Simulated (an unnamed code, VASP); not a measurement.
# InAs in two plane-wave programs, part 3 of 3

Wanted: the spread between two codes on one cell, functional and k mesh. The cell is taken from a series of runs on this material, whose earlier steps may have relaxed, scaled, displaced or heated it; both programs get it as it stands.

VASP 6.6.1 and the unnamed code.

So far: Starting point; the unnamed code: zone-centre phonons, PBEsol; VASP: zone-centre phonons, PBEsol.

## 3. VASP: zone-centre phonons, PBEsol (continued)

Level of this step: PBEsol; plane waves and PAW (As, In_d) (VASP).

Numbers of over 12 decimals in the logs are rounded to 6 here.

From OUTCAR (step 3):

```text
ion  position               nearest neighbor table
   1  0.750  0.750  0.750-   2 2.67   2 2.67   2 2.67   2 2.67
   2  0.000  0.000  0.000-   1 2.67   1 2.67   1 2.67   1 2.67

  LATTYP: Found a trigonal (rhomboedric) cell.
 ALAT       =     4.3605811631
 COS(alpha) =     0.4997910383

 Subroutine GETGRP returns: Found  6 space group operations
 (whereof  6 operations were pure point group operations)

The static configuration has the point symmetry C_3v.

   k-points           NKPTS =   1728   k-points in BZ     NKDIM =   1728   number of bands    NBANDS=     15

   dimension x,y,z NGX =    32 NGY =   32 NGZ =   32
   dimension x,y,z NGXF=    64 NGYF=   64 NGZF=   64

   ENCUT  =  500.0 eV  36.75 Ry    6.06 a.u.   7.95  7.95  7.95*2*pi/ulx,y,z

   NELECT =      18.0000    total number of electrons

 k-points in reciprocal lattice and weights: Points of the shifted mesh
   0.04166667  0.04166667  0.04166667       0.001
   0.04166667  0.04166667  0.12500000       0.001
   0.04166667  0.04166667  0.20833333       0.001
   0.04166667  0.04166667  0.29166667       0.001
   0.04166667  0.04166667  0.37500000       0.001
   0.04166667  0.04166667  0.45833333       0.001
   0.04166667  0.04166667  0.54166667       0.001
   0.04166667  0.04166667  0.62500000       0.001
   0.04166667  0.04166667  0.70833333       0.001
[...]
0.95833333  0.95833333  0.87500000       0.001
   0.95833333  0.95833333  0.95833333       0.001

 average (electrostatic) potential at core
       1 -50.0371       2 -96.9360

  Total       -0.7048290     -0.7048290     -0.7048290      0.0003213      0.0003213      0.0003213
  in kB      -19.2548509    -19.2548509    -19.2548509      0.0087768      0.0087768      0.0087768
  external PRESSURE =     -19.2548509 kB  Pullay stress =       0.0000000 kB

  energy-cutoff  :      500.00
  volume of cell :       58.65
      direct lattice vectors                 reciprocal lattice vectors
    -0.000644278  3.083396477  3.083396477    -0.162108025  0.162141905  0.162141905
     3.083396477 -0.000644278  3.083396477     0.162141905 -0.162108025  0.162141905
     3.083396477  3.083396477 -0.000644278     0.162141905  0.162141905 -0.162108025

 POSITION                                       TOTAL-FORCE (eV/Angst)
 -----------------------------------------------------------------------------------
      4.62441      4.62441      4.62441        -0.000042     -0.000042     -0.000042
      0.00020      0.00020      0.00020         0.000042      0.000042      0.000042
 -----------------------------------------------------------------------------------
    total drift:                                0.000016      0.000016      0.000015

 Eigenvectors and eigenvalues of the dynamical matrix
 ----------------------------------------------------

   1 f  =    5.979379 THz    37.569546 2PiTHz  199.450615 cm-1    24.728713 meV
             X         Y         Z           dx          dy          dz
      4.624410  4.624410  4.624410    -0.448816   -0.448816   -0.448816
      0.000201  0.000201  0.000201     0.363178    0.363178    0.363178

   2 f  =    5.972769 THz    37.528015 2PiTHz  199.230132 cm-1    24.701377 meV
             X         Y         Z           dx          dy          dz
      4.624410  4.624410  4.624410    -0.283196   -0.350334    0.633530
      0.000201  0.000201  0.000201     0.229166    0.283494   -0.512660

   3 f  =    5.972769 THz    37.528015 2PiTHz  199.230132 cm-1    24.701377 meV
             X         Y         Z           dx          dy          dz
      4.624410  4.624410  4.624410     0.568034   -0.529272   -0.038762
      0.000201  0.000201  0.000201    -0.459660    0.428293    0.031367

   4 f/i=    0.005083 THz     0.031939 2PiTHz    0.169558 cm-1     0.021023 meV
             X         Y         Z           dx          dy          dz
      4.624410  4.624410  4.624410     0.363178    0.363178    0.363178
      0.000201  0.000201  0.000201     0.448816    0.448816    0.448816

   5 f/i=    0.005153 THz     0.032380 2PiTHz    0.171902 cm-1     0.021313 meV
             X         Y         Z           dx          dy          dz
      4.624410  4.624410  4.624410    -0.468083    0.050939    0.417145
      0.000201  0.000201  0.000201    -0.578443    0.062948    0.515495

   6 f/i=    0.005153 THz     0.032380 2PiTHz    0.171902 cm-1     0.021313 meV
             X         Y         Z           dx          dy          dz
      4.624410  4.624410  4.624410    -0.211429    0.511086   -0.299657
      0.000201  0.000201  0.000201    -0.261278    0.631585   -0.370308

 ELASTIC MODULI CONTR FROM IONIC RELAXATION (kBar)
 Direction    XX          YY          ZZ          XY          YZ          ZX
 --------------------------------------------------------------------------------
 XX          -0.0029      0.0011      0.0011     -0.0845      0.6415     -0.2147
 YY           0.0011     -0.0029      0.0011     -0.2147     -0.0845      0.6415
 ZZ           0.0011      0.0011     -0.0029      0.6415     -0.2147     -0.0845
 XY          -0.0845     -0.2147      0.6415   -162.1437      1.0237      1.0237
 YZ           0.6415     -0.0845     -0.2147      1.0237   -162.1437      1.0237
 ZX          -0.2147      0.6415     -0.0845      1.0237      1.0237   -162.1437
 --------------------------------------------------------------------------------
```

## 4. Comparison

Known differences besides the potentials themselves: the data sets hold 28 valence electrons in the unnamed code (on its PAW soft_1 files) and 18 in VASP; the cutoff is 420 eV in the unnamed code and 500 eV in VASP; the unnamed code makes its cores anew for this functional, VASP keeps those of its PBE data sets. Total energies have different zeros and are not compared.

Both answers:

```
                  quantity  unnamed  VASP  difference
optical mode 1 to 2 (cm⁻¹)   198.7  199.2     -0.29 %
     optical mode 3 (cm⁻¹)   198.9  199.5     -0.28 %
```

Modes are paired by rising frequency, not by their patterns, so a pair may set unlike modes beside each other; they are those without the splitting of longitudinal modes.

## 5. Results

| Property | Result |
| --- | --- |
| r.m.s. difference of the optical zone-centre modes, each program's sorted by frequency (zone-centre phonons, PBEsol) | 0.57 cm⁻¹ |

**Reading.** The r.m.s. difference of the optical zone-centre modes, each program's sorted by frequency is 0.57 cm⁻¹ (zone-centre phonons, PBEsol). The data sets hold unlike numbers of valence electrons (28 in the unnamed code and 18 in VASP), so part of the differences may come from the potentials. Such differences can come from data sets, numerical settings and the points named under the comparisons, not from the functional's error against experiment.

Run times and hardware (DFPT phonons, PBEsol, InAs, 2 atoms, k-mesh 12×12×12), on shared hosts:

| program | cutoff | hardware | wall time |
| --- | --- | --- | --- |
| VASP | 500 eV | 2 MPI ranks of Intel Xeon Platinum 8259CL at 2.50GHz (Skylake/Cascade Lake) | not given |
| unnamed code | 420 eV | 4 threads of Intel Xeon 6975P-C (Granite Rapids) | 29 s |

[Lines on the potential files, build, host, timing and source positions are cut from VASP's logs without a mark.]

[Logs are printed without paths, hosts, clocks, repeated set-up lines and the standing remarks that a program may print on its own settings, such as how far it seeks lower states.]

[Hosts, paths, dates, database ids (printed as entryN), source tags and the programs' standing remarks are cut or masked in the printed files.]

[VASP runs that did not converge can be left out without a line of their own.]
